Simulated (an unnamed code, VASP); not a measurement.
# Cross-check of NbP2 between VASP and the unnamed code, part 2 of 3

Aim: how closely do two programs agree when they are given the same cell, functional and k mesh? The structure shown is the end of the VASP relaxation below.

VASP 6.6.1 and the unnamed code.

So far: The structure; VASP: relaxation, PBEsol.

## Step 3: unnamed code: single point, PBEsol

Level of this step: the unnamed code beside VASP: Kohn-Sham DFT, plane waves, PBEsol (unnamed code).

The unnamed code runs on its default PAW (the set named soft_2) files.

The same cell, functional, mesh and smearing now go to the unnamed code, which takes its cutoff from its data sets.

Input file input.yaml:

```yaml
crystal:
  lattice:
    - [3.30372992, 0.0, 0.0]
    - [-1.65186496, 4.44400174, 0.0]
    - [0.0, 0.0, 26.44142669]
  atoms:
    - { symbol: P, position: [0.32889009, 0.65778018, 0.28364581] }
    - { symbol: P, position: [0.08540345, 0.17080691, 0.29686608] }
    - { symbol: P, position: [0.77620182, 0.55240364, 0.39082601] }
    - { symbol: P, position: [0.05238527, 0.10477054, 0.44016003] }
    - { symbol: P, position: [0.74304544, 0.48609087, 0.53253727] }
    - { symbol: P, position: [0.49580762, 0.99161524, 0.54630177] }
    - { symbol: P, position: [0.19036719, 0.38073437, 0.62182091] }
    - { symbol: P, position: [0.35313708, 0.70627416, 0.69830897] }
    - { symbol: Nb, position: [0.49080173, 0.98160346, 0.365106] }
    - { symbol: Nb, position: [0.33778536, 0.67557072, 0.46588004] }
    - { symbol: Nb, position: [0.91381395, 0.82762789, 0.61524612] }
    - { symbol: Nb, position: [0.63186971, 0.26373942, 0.68805504] }
hamiltonian:
  xc: pbesol
  pseudopotentials: { kind: paw }
kpoints:
  mp_grid: { grid: [5, 5, 1] }
scf:
  occupations: { method: gaussian, width: 0.05 }
  n_extra_bands: 7
efield:
  axis: 3
  dipole_correction: true
  ramp_width: 0.04
output:
  forces: true
  eigenvalues: true
```

Started as:

```bash
dft run input.yaml --threads 4 --pin off --max-ram 9216MiB --backend cpu --events-out ev --progress --plain --runs-dir out
```

Numbers of over 12 decimals in the logs are rounded to 6 here.

The program printed:

```text
scf.n_extra_bands = 7 over 46 filled bands (N_el = 92.0): the run solves 53 bands
Engine: dft, x86_64-unknown-linux-gnu
Pseudopotentials: kind: paw
Pseudopotential: P, paw, valence charge 5, recommended cutoff 420 eV (normal), P.paw
Pseudopotential: Nb, paw, valence charge 13, recommended cutoff 420 eV (normal), Nb.paw
Functional definition: PBEsol
  exchange = pbesol_x
  correlation = pbesol_c
Crystal: 12 atoms, lattice volume = 388.207 Å³
Basis set: ecut = 420 eV, 7579 PW (Γ), exchange–correlation on 48×64×360 points (8 copies of the dense FFT grid, shifted against one another)
Bands: 53, of which v1, the nominal top of the filled ones, is band 46 counted from 1 (45 counted from 0)
Symmetry: 2 space group operations
Space group: Cm (ITA 8), of the structure as read, at distance tolerance 7.3e-5 Å
k-points: 9 of 25 (time reversal used)
Non-local potential: P, projectors of the file, l = 0: 2, l = 1: 2, l = 2: 2
Non-local potential: Nb, projectors of the file, l = 0: 3, l = 1: 2, l = 2: 2, l = 3: 1
PAW form: soft (Blöchl's): semilocal exchange-correlation on the pseudo side does not see the compensation charge
PAW frozen core: P, regenerated for the run's functional, and the local potential with it (the file was generated under x = pbe(κ = 0.804, μ = 0.219515), c = pbe(β = 0.066725))
PAW frozen core: Nb, regenerated for the run's functional, and the local potential with it (the file was generated under x = pbe(κ = 0.804, μ = 0.219515), c = pbe(β = 0.066725))
PAW one-centre angular grid: P, 110 points (default); XC on 64 Gauss nodes
PAW one-centre angular grid: Nb, 590 points (default); XC on 64 Gauss nodes
Initial density: superposition of atomic densities (neutral atoms: chi_scale 0, normalization atom), corrected by the library's trained network
Initial wavefunctions: pseudopotential atomic-orbital guess
Functional: x = pbesol(κ = 0.804, μ = 0.123457), c = pbesol(β = 0.046)
SCF iter   1: F=—  HF=-23907.649205 eV  |F-HF|=—  |Δ(HF+E_count)|=         —  Δρ=7.10e-3  dr2=1.58e0  ethr=1.77e-3  p=0.110 e·Å  D=5.12e-2 V/Å  ΔV_dip=-1.35 eV  dr2_dipole=9.12e-1  V_vac-E_F(+/−)=4.19/5.54 eV  ⟨swp⟩=10.0  Hψ=2588  notcnv=0
efield: sawtooth ramp at fractional position 0.9710 (placed from the atoms, in the widest stretch of the axis that holds none; the zero of the levels goes with the place), width 0.0400; the density the first Hamiltonian is built on has a dipole p = 0.110 e·Å; the dipole correction subtracts the counter field D = 5.12e-2 V/Å, which shifts the + side's vacuum level by -1.35 eV against the − side's; the planar-averaged density in the ramp window peaks in size at 1.4e-5 e/Å³
preconditioner: auto → LDOS  [insulator: Δε(μ)=0.059 eV  Ē_g=6.110 eV  σ=0.050 eV  W_gap=0.59  n_scr=64 (ndim 8)  ℏωp=14.6 eV  f_vac=0.453  D(μ)=5.22/eV (n_scr^D=22)  ε∞_Penn≈6.7  β→1.0]
SCF iter   2: F=—  HF=-23907.685741 eV  |F-HF|=—  |Δ(HF+E_count)|=   3.65e-2  Δρ=7.35e-3  dr2=4.48e0  ethr=1.71e-3  p=0.116 e·Å  D=5.41e-2 V/Å  ΔV_dip=-1.43 eV  dr2_dipole=3.30e0  V_vac-E_F(+/−)=4.16/5.59 eV  ⟨swp⟩=2.6  Hψ=722  notcnv=0  defer=14  recentre
SCF iter   3: F=—  HF=-23907.592329 eV  |F-HF|=—  |Δ(HF+E_count)|=   9.34e-2  Δρ=1.94e-3  dr2=1.47e-1  ethr=1.71e-3  p=0.127 e·Å  D=5.92e-2 V/Å  ΔV_dip=-1.57 eV  dr2_dipole=9.16e-2  V_vac-E_F(+/−)=4.05/5.61 eV  ⟨swp⟩=2.0  Hψ=501  notcnv=0  defer=14
SCF iter   4: F=—  HF=-23907.595977 eV  |F-HF|=—  |Δ(HF+E_count)|=   3.65e-3  Δρ=8.79e-4  dr2=1.89e-2  ethr=1.60e-4  p=0.137 e·Å  D=6.37e-2 V/Å  ΔV_dip=-1.68 eV  dr2_dipole=6.44e-3  V_vac-E_F(+/−)=4.00/5.68 eV  ⟨swp⟩=2.0  Hψ=604  notcnv=0  defer=14
SCF iter   5: F=—  HF=-23907.594315 eV  |F-HF|=—  |Δ(HF+E_count)|=   1.66e-3  Δρ=3.27e-4  dr2=3.34e-3  ethr=2.06e-5  p=0.139 e·Å  D=6.48e-2 V/Å  ΔV_dip=-1.71 eV  dr2_dipole=1.77e-3  V_vac-E_F(+/−)=3.97/5.69 eV  ⟨swp⟩=1.9  Hψ=588  notcnv=0  defer=14
SCF iter   6: F=—  HF=-23907.594282 eV  |F-HF|=—  |Δ(HF+E_count)|=   3.28e-5  Δρ=1.09e-4  dr2=4.80e-4  ethr=3.63e-6  p=0.141 e·Å  D=6.56e-2 V/Å  ΔV_dip=-1.73 eV  dr2_dipole=2.97e-4  V_vac-E_F(+/−)=3.96/5.69 eV  ⟨swp⟩=2.4  Hψ=739  notcnv=0  defer=14
SCF iter   7: F=—  HF=-23907.594279 eV  |F-HF|=—  |Δ(HF+E_count)|=   3.81e-6  Δρ=4.78e-5  dr2=3.44e-5  ethr=5.22e-7  p=0.141 e·Å  D=6.58e-2 V/Å  ΔV_dip=-1.74 eV  dr2_dipole=6.11e-6  V_vac-E_F(+/−)=3.95/5.69 eV  ⟨swp⟩=2.0  Hψ=633  notcnv=0  defer=14
SCF iter   8: F=—  HF=-23907.594425 eV  |F-HF|=—  |Δ(HF+E_count)|=   1.47e-4  Δρ=1.79e-5  dr2=7.73e-6  ethr=3.74e-8  p=0.141 e·Å  D=6.59e-2 V/Å  ΔV_dip=-1.74 eV  dr2_dipole=2.49e-6  V_vac-E_F(+/−)=3.95/5.69 eV  ⟨swp⟩=2.7  Hψ=754  notcnv=0  defer=14
SCF iter   9: F=—  HF=-23907.594426 eV  |F-HF|=—  |Δ(HF+E_count)|=   2.83e-7  Δρ=6.11e-6  dr2=5.46e-7  ethr=8.40e-9  p=0.141 e·Å  D=6.59e-2 V/Å  ΔV_dip=-1.74 eV  dr2_dipole=3.28e-8  V_vac-E_F(+/−)=3.95/5.69 eV  ⟨swp⟩=2.2  Hψ=649  notcnv=0  defer=14
SCF iter  10: F=—  HF=-23907.594426 eV  |F-HF|=—  |Δ(HF+E_count)|=   1.37e-7  Δρ=3.00e-6  dr2=1.25e-7  ethr=1.09e-10  p=0.142 e·Å  D=6.60e-2 V/Å  ΔV_dip=-1.74 eV  dr2_dipole=9.68e-9  V_vac-E_F(+/−)=3.95/5.69 eV  ⟨swp⟩=15.8  Hψ=2447  notcnv=0
SCF iter  11: F=-23907.594426 eV  HF=-23907.594426 eV  |F-HF|=4.29e-9  |Δ(HF+E_count)|=   3.64e-8  Δρ=1.03e-6  dr2=1.48e-8  ethr=1.09e-10  p=0.142 e·Å  D=6.60e-2 V/Å  ΔV_dip=-1.74 eV  dr2_dipole=4.76e-9  V_vac-E_F(+/−)=3.95/5.69 eV  ⟨swp⟩=5.0  Hψ=1638  notcnv=0
SCF 1 converged in 11 iterations: F = -23907.594426 eV  dr2 = 1.48e-8
  greatest PAW one-centre occupation: 0.998 electrons in one spin orbital (limit 2), on the Nb atom at site 8 (counted from 0), in its partial waves of l = 0
SCF converged after 11 iterations
Free energy (F): -23907.594426 eV
Harris-Foulkes:  -23907.594426 eV  (|F-HF|=4.29e-9)
Internal energy: -23907.587328 eV  (E = F + TS)
E sigma→0 (E₀):  -23907.590877 eV
Entropy (-TS):   -0.007098 eV (-0.591 meV/atom)
Fermi energy:    4.029419 eV
Dipole field:    D = 0.066042 V/Å  (p = 0.141685 e·Å, saw-weighted, corrected)
Work function:   Φ+ = 3.9458 eV   Φ− = 5.6921 eV
Levels:          The Fermi level and band energies are counted from a zero that moves with the ramp; work functions are not
--- Per-component energies (eV) ---
  E_band       = -1108.531352
  E_kinetic    = 2143.316810
  E_local      = -68256.414201  (includes V_loc(G=0)·N_el)
  E_nonlocal   = 753.067225
  E_hartree    = 33044.017208
  E_xc         = -1188.659962
  E_vxc        = -1339.300401  (∫ρ·V_xc dr)
  E_paw        = -16502.816365  (= ΣΔE_a)
  E_vpaw       = -494.382207  (= ΣTr[D̂ρ^β])
  E_aug_tail   = 0.000051  (compensation charges beyond the density's cutoff)
  E_efield     = 0.004679  (sawtooth field / dipole correction)
  E_vefield    = -2.833803  (∫n·V_field dr)
  E_ewald      = 26098.773623
  E_core_change = 1.123604  (= ΣΔE_core)
  E_smearing   = -0.007098  (= −TS)
  E_closure    = -0.000000  (closes the sum)
  Σ components = -23907.594426   (vs F -23907.594426, Δ=0.00e0)
--- Forces (eV/Å), atoms counted from 1 ---
  atom   1  P     -0.00000000     0.59045165    -0.65446361
  atom   2  P      0.00000000    -0.71589860     1.12612250
  atom   3  P      0.00000000    -0.11146859     0.09979500
  atom   4  P     -0.00000000     0.13714744    -0.00251582
  atom   5  P     -0.00000000     0.08002626    -0.00082779
  atom   6  P      0.00000000    -0.05556924     0.03898226
  atom   7  P      0.00000000    -0.02516790     0.05292222
  atom   8  P     -0.00000000    -0.03532668    -0.06907625
  atom   9  Nb     0.00000000     0.14120597    -0.15646446
  atom  10  Nb    -0.00000000    -0.00367851    -0.29248742
  atom  11  Nb    -0.00000000    -0.03999649     0.00522235
  atom  12  Nb     0.00000000     0.03827484    -0.14729060
  max |Σ_I F_I| component: 8.16e-5 eV/Å
--- Band table (eV; the first three rows and the last of 9) ---
  k-point 0: bands = [... 42 lower, 3.1371, 3.3773, 3.5128, 4.0730, 4.2431, 4.4663, 4.9292, 5.4220, ... 3 higher]
  k-point 1: bands = [... 42 lower, 3.0688, 3.3506, 3.6079, 3.8139, 4.1079, 4.4676, 4.9862, 5.3599, ... 3 higher]
  k-point 2: bands = [... 42 lower, 3.2648, 3.4051, 3.7321, 4.1979, 4.2283, 4.3326, 4.6580, 4.8384, ... 3 higher]
  k-point 8: bands = [... 42 lower, 2.6767, 2.7616, 3.1281, 3.7757, 3.8613, 4.5855, 5.1015, 5.6829, ... 3 higher]
```

It took 3.4 s on 4 threads of AMD EPYC 9R14 (Zen 4), shared host; peak memory 0.83 GiB.

## Step 4: Comparison

Known differences besides the potentials themselves: the data sets hold 92 valence electrons in the unnamed code (default PAW (the set named soft_2) files) and 84 in VASP; the cutoff is 420 eV in the unnamed code and 300 eV in VASP (PREC = Normal); the unnamed code makes its cores anew for this functional, VASP keeps those of its PBE data sets; VASP leaves aspherical gradient terms in its spheres out (LASPH is not set), the unnamed code keeps them. Total energies have different zeros and are not compared.

Forces on 8 of the 12 atoms, those with the largest forces and the largest differences (eV/Å; atoms numbered as in POSCAR):

```
atom        unnamed x, y, z           VASP x, y, z
  P1   0.000, 0.590, -0.654   0.000, 0.557, -0.697
  P2   0.000, -0.716, 1.126   0.000, -0.675, 1.057
  P3   0.000, -0.111, 0.100   0.000, -0.160, 0.062
  P4   0.000, 0.137, -0.003    0.000, 0.182, 0.026
  P7   0.000, -0.025, 0.053  0.000, -0.012, -0.017
 Nb9   0.000, 0.141, -0.156   0.000, 0.160, -0.184
Nb10  0.000, -0.004, -0.292  0.000, -0.033, -0.258
Nb12   0.000, 0.038, -0.147  0.000, -0.016, -0.014
```

The forces differ by 40 meV/Å r.m.s., which is 15.1 % of the r.m.s. force of 0.27 eV/Å (both taken over all components, held atoms included). VASP's last cycles still show a density residual of 4e-03, so its state may not be settled.

## Step 5: Further runs

Further runs change the set-up of one program: the unnamed code's method, potentials or start, or VASP's data sets, cutoff or form of LDA. The table gives the unnamed code less VASP for each quantity, since a change that brings one quantity closer may part another.

```
                                        run  r.m.s. force difference (meV/Å)
                                   as above                               40
                       cores kept as stored                               39
   unnamed's larger PAW set (cutoff 770 eV)                               40
norm-conserving potentials (cutoff 1116 eV)                               38
```

Wall times of the further runs, in the table's order: the unnamed code 3.4 s, the unnamed code 15 s and the unnamed code 16 s, on 4 threads of AMD EPYC 9R14 (Zen 4), shared host.

## Step 6: VASP: band structure, PBEsol

With cell and atoms fixed, the geometry can't cause a difference; cores, projectors, grids and the points listed under the comparison can.

Input file INCAR:

```
SYSTEM = NbP2
PREC = Normal
ENCUT = 300
EDIFF = 1E-06
NELM = 120
ISMEAR = 0
SIGMA = 0.05
LREAL = .FALSE.
ALGO = Fast
GGA = PS
NBANDS = 70
LORBIT = 11
LWAVE = .TRUE.
LCHARG = .TRUE.
IDIPOL = 3
LDIPOL = .TRUE.
DIPOL = 0.5 0.5 0.495
LVHAR = .TRUE.
LVACPOTAV = .TRUE.
LELF = .TRUE.
NEDOS = 1500
```

Input file POSCAR:

```
NbP2
1.0
    3.3037299192      0.0000000000      0.0000000000
   -1.6518649596      4.4440017392      0.0000000000
    0.0000000000      0.0000000000     26.4414266875
P Nb
8 4
Direct
    0.3288900900      0.6577801800      0.2836458100
    0.0854034500      0.1708069100      0.2968660800
    0.7762018200      0.5524036400      0.3908260100
    0.0523852700      0.1047705400      0.4401600300
    0.7430454399      0.4860908698      0.5325372689
    0.4958076185      0.9916152370      0.5463017692
    0.1903671896      0.3807343692      0.6218209128
    0.3531370753      0.7062741606      0.6983089733
    0.4908017300      0.9816034600      0.3651060000
    0.3377853600      0.6755707200      0.4658800400
    0.9138139460      0.8276278919      0.6152461228
    0.6318697142      0.2637394184      0.6880550440
```

Input file KPOINTS:

```
Automatic mesh
0
Gamma
5 5 1
0 0 0
```

Input file KPOINTS_OPT:

```
Line mode
14
Line-mode
Reciprocal
  0.00000000   0.00000000   0.00000000 GAMMA
  0.56908291  -0.28454146   0.00000000 X

  0.56908291  -0.28454146   0.00000000 X
  0.43091709   0.28454146   0.00000000 A1

  0.43091709   0.28454146   0.00000000 A1
  0.00000000   0.50000000   0.00000000 Y

  0.00000000   0.50000000   0.00000000 Y
  0.00000000   0.00000000   0.00000000 GAMMA
```

The projector-augmented-wave data sets are P and Nb_pv (PBE family, release 64).

Started as:

```bash
mpirun -np 2 vasp_std
```

The program printed:

```text
[banner, memory and clock lines left out]
running    2 mpi-ranks, on    1 nodes
[...]
[... a notice as in an earlier step ...]

 LDA part: xc-table for (Slater+PW92), standard interpolation
 POSCAR, INCAR and KPOINTS ok, starting setup
[...]
entering main loop
       N       E                     dE             d eps       ncg     rms          rms(c)
DAV:   1     0.529256964683E+03    0.52926E+03   -0.29328E+04  1460   0.700E+02
DAV:   2    -0.536937802445E+02   -0.58295E+03   -0.55143E+03  1704   0.323E+02
DAV:   3    -0.985199898677E+02   -0.44826E+02   -0.43520E+02  1984   0.832E+01
DAV:   4    -0.997470659893E+02   -0.12271E+01   -0.12140E+01  2048   0.163E+01
[...]
RMM:  32    -0.945653069227E+02   -0.39828E-05   -0.38482E-07  1214   0.268E-03    0.140E-03
RMM:  33    -0.945653079826E+02   -0.10599E-05   -0.20267E-07  1120   0.213E-03    0.110E-03
RMM:  34    -0.945653083538E+02   -0.37116E-06   -0.96311E-08   994   0.143E-03
|                                                                             |
[...]
1 F= -.94565308E+02 E0= -.94561634E+02  d E =-.734948E-02
 Start KPOINTS_OPT (optional k-point list driver)
k-point batch [1-9\56]
       N       E                     dE             ncg
DAV:   1    -0.262127201063E+04   -0.77745E+04     1420
DAV:   2    -0.799599550779E+04   -0.53747E+04     1626
DAV:   3    -0.842175848233E+04   -0.42576E+03     1912
DAV:   4    -0.843656940003E+04   -0.14811E+02     1976
DAV:   5    -0.843717096840E+04   -0.60157E+00     2072
DAV:   6    -0.843717972544E+04   -0.87570E-02     1936
DAV:   7    -0.843718028261E+04   -0.55716E-03     2120
DAV:   8    -0.843718029249E+04   -0.98873E-05     1792
DAV:   9    -0.843718029284E+04   -0.34983E-06     1288
[...]
k-point batch [55-56\56]
       N       E                     dE             ncg
DAV:   1     0.139286315819E+04   -0.56985E+03      312
DAV:   2     0.161172254327E+03   -0.12317E+04      336
DAV:   3     0.524286678573E+02   -0.10874E+03      432
DAV:   4     0.481424077297E+02   -0.42863E+01      456
DAV:   5     0.480132906165E+02   -0.12912E+00      456
DAV:   6     0.480104304142E+02   -0.28602E-02      448
DAV:   7     0.480103059494E+02   -0.12446E-03      472
DAV:   8     0.480103025837E+02   -0.33658E-05      416
DAV:   9     0.480103024053E+02   -0.17834E-06      312
 writing wavefunctions
```

OUTCAR, selected parts (step 6):

```text
  Total       -6.4143914     -8.1313289     -1.7763262      0.0000000     -0.1892393      0.0000000
  in kB      -26.4729536    -33.5589583     -7.3311089      0.0000000     -0.7810130      0.0000000
  external PRESSURE =     -22.4543403 kB  Pullay stress =       0.0000000 kB

 POSITION                                       TOTAL-FORCE (eV/Angst)
 -----------------------------------------------------------------------------------
      0.00000      2.92318      7.50000         0.000000      0.558027     -0.697900
     -0.00000      0.75907      7.84956        -0.000000     -0.674308      1.056346
      1.65186      2.45488     10.33400        -0.000000     -0.159047      0.062086
      0.00000      0.46560     11.63846         0.000000      0.183207      0.026076
      1.65186      2.16019     14.08105         0.000000      0.018632      0.013369
      0.00000      4.40674     14.44500         0.000000      0.007901      0.013267
      0.00000      1.69198     16.44183         0.000000     -0.011290     -0.016717
     -0.00000      3.13868     18.46429         0.000000     -0.020670     -0.011851
      0.00000      4.36225      9.65392         0.000000      0.160912     -0.183768
     -0.00000      3.00224     12.31853         0.000000     -0.032258     -0.258203
      1.65186      3.67798     16.26799         0.000000     -0.011225      0.010561
      1.65186      1.17206     18.19316         0.000000     -0.019881     -0.013266
 -----------------------------------------------------------------------------------
    total drift:                               -0.000420      0.000408      0.001684

  FREE ENERGIE OF THE ION-ELECTRON SYSTEM (eV)
  ---------------------------------------------------
  free  energy   TOTEN  =       -94.5653083538 eV

  energy  without entropy=      -94.5579588768  energy(sigma->0) =      -94.56163362

[... 1 part as in an earlier step ...]

[... 2 further parts left out ...]
[key lines of the parts left out:]
E-fermi :   1.2464
```

(Continued in part 3 of 3.)

[Lines on the potential files, build, host, timing and source positions are cut from VASP's logs without a mark.]

[Logs are printed without paths, hosts, clocks, repeated set-up lines and the standing remarks that a program may print on its own settings, such as how far it seeks lower states.]

[Hosts, paths, dates, database ids (printed as entryN), source tags and the programs' standing remarks are cut or masked in the printed files.]
